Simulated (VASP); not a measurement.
A run of VASP 6.6.1 is set up as follows.

The input INCAR:

```
ALGO     = Fast           # electronic algorithm
EDIFF    = 1E-6           # SCF threshold, eV
EDIFFG   = -0.008         # ionic threshold
ENCUT    = 600            # plane-wave cutoff, eV
GGA      = PS             # functional
IBRION   = 2              # ionic algorithm
ISIF     = 3              # what is computed and relaxed
ISMEAR   = 0              # smearing method
LASPH    = T              # aspherical terms in the spheres
LCHARG   = F              # write CHGCAR
LREAL    = F              # projectors in reciprocal space
LWAVE    = F              # write WAVECAR
NELM     = 100            # most SCF steps
NSW      = 70             # ionic steps
PREC     = Accurate       # precision mode
PSTRESS  = 500.0        
SIGMA    = 0.1            # smearing width, eV
```

KPOINTS

```
k-points
0
Gamma
  18 18 10
```

File POSCAR:

```
ZrSc
1.0
    2.8799924532      0.0000000000      0.0000000000
   -1.4399962266      2.4941466272      0.0000000000
    0.0000000000      0.0000000000      4.6597549497
Zr Sc
1 1
Direct
    0.6666666667      0.3333333333      0.0000000000
    0.0000000000      0.0000000000      0.5000000000
```

Potentials or basis: VASP PAW PBE potentials, release 64 (Zr_sv, Sc_sv).

Command:

```bash
$ cat potpaw_PBE.64/Zr_sv/POTCAR potpaw_PBE.64/Sc_sv/POTCAR > POTCAR
$ mpirun -np 1 vasp_std > vasp.out
```

Problem. What does it give for the band gap on the k mesh?

Solution. Zero (an odd number of electrons rules out a gap without spin polarisation).

Problem. Estimate the space group after relaxing (to 0.1 Å).

Solution. P-6m2 (No. 187).

Step by step:
| step | energy change (eV) | largest force (eV/Å) | pressure (GPa) | volume (Å³) |
| --- | --- | --- | --- | --- |
| 1 | 0.0000 | 0.0000 | 38.10 | 33.47 |
| 2 | 2.0096 | 0.0000 | 80.07 | 27.81 |
| 3 | 0.5233 | 0.0000 | 49.51 | 31.55 |
| 4 | 0.5481 | 0.0000 | 50.03 | 31.47 |
| 5 | 0.5604 | 0.0000 | 50.27 | 31.43 |
| 6 | 0.5646 | 0.0000 | 50.30 | 31.40 |
| 7 | 0.5721 | 0.0000 | 50.34 | 31.38 |
| 8 | 0.5716 | 0.0000 | 50.34 | 31.38 |
| 9 | 0.5230 | 0.0000 | 49.28 | 31.54 |
| 10 | 0.5556 | 0.0000 | 49.98 | 31.43 |

Caveat: the cell is relaxed towards a set pressure, so the run minimises the enthalpy, not the energy; the PAW data sets were made with another functional, which shifts forces and pressure a little.

Time and hardware: the PBEsol cell relaxation behind this (2 atoms in its input) took 15 min of wall time on one MPI rank of Intel Xeon 6975P-C (Granite Rapids). The host was shared with other jobs.
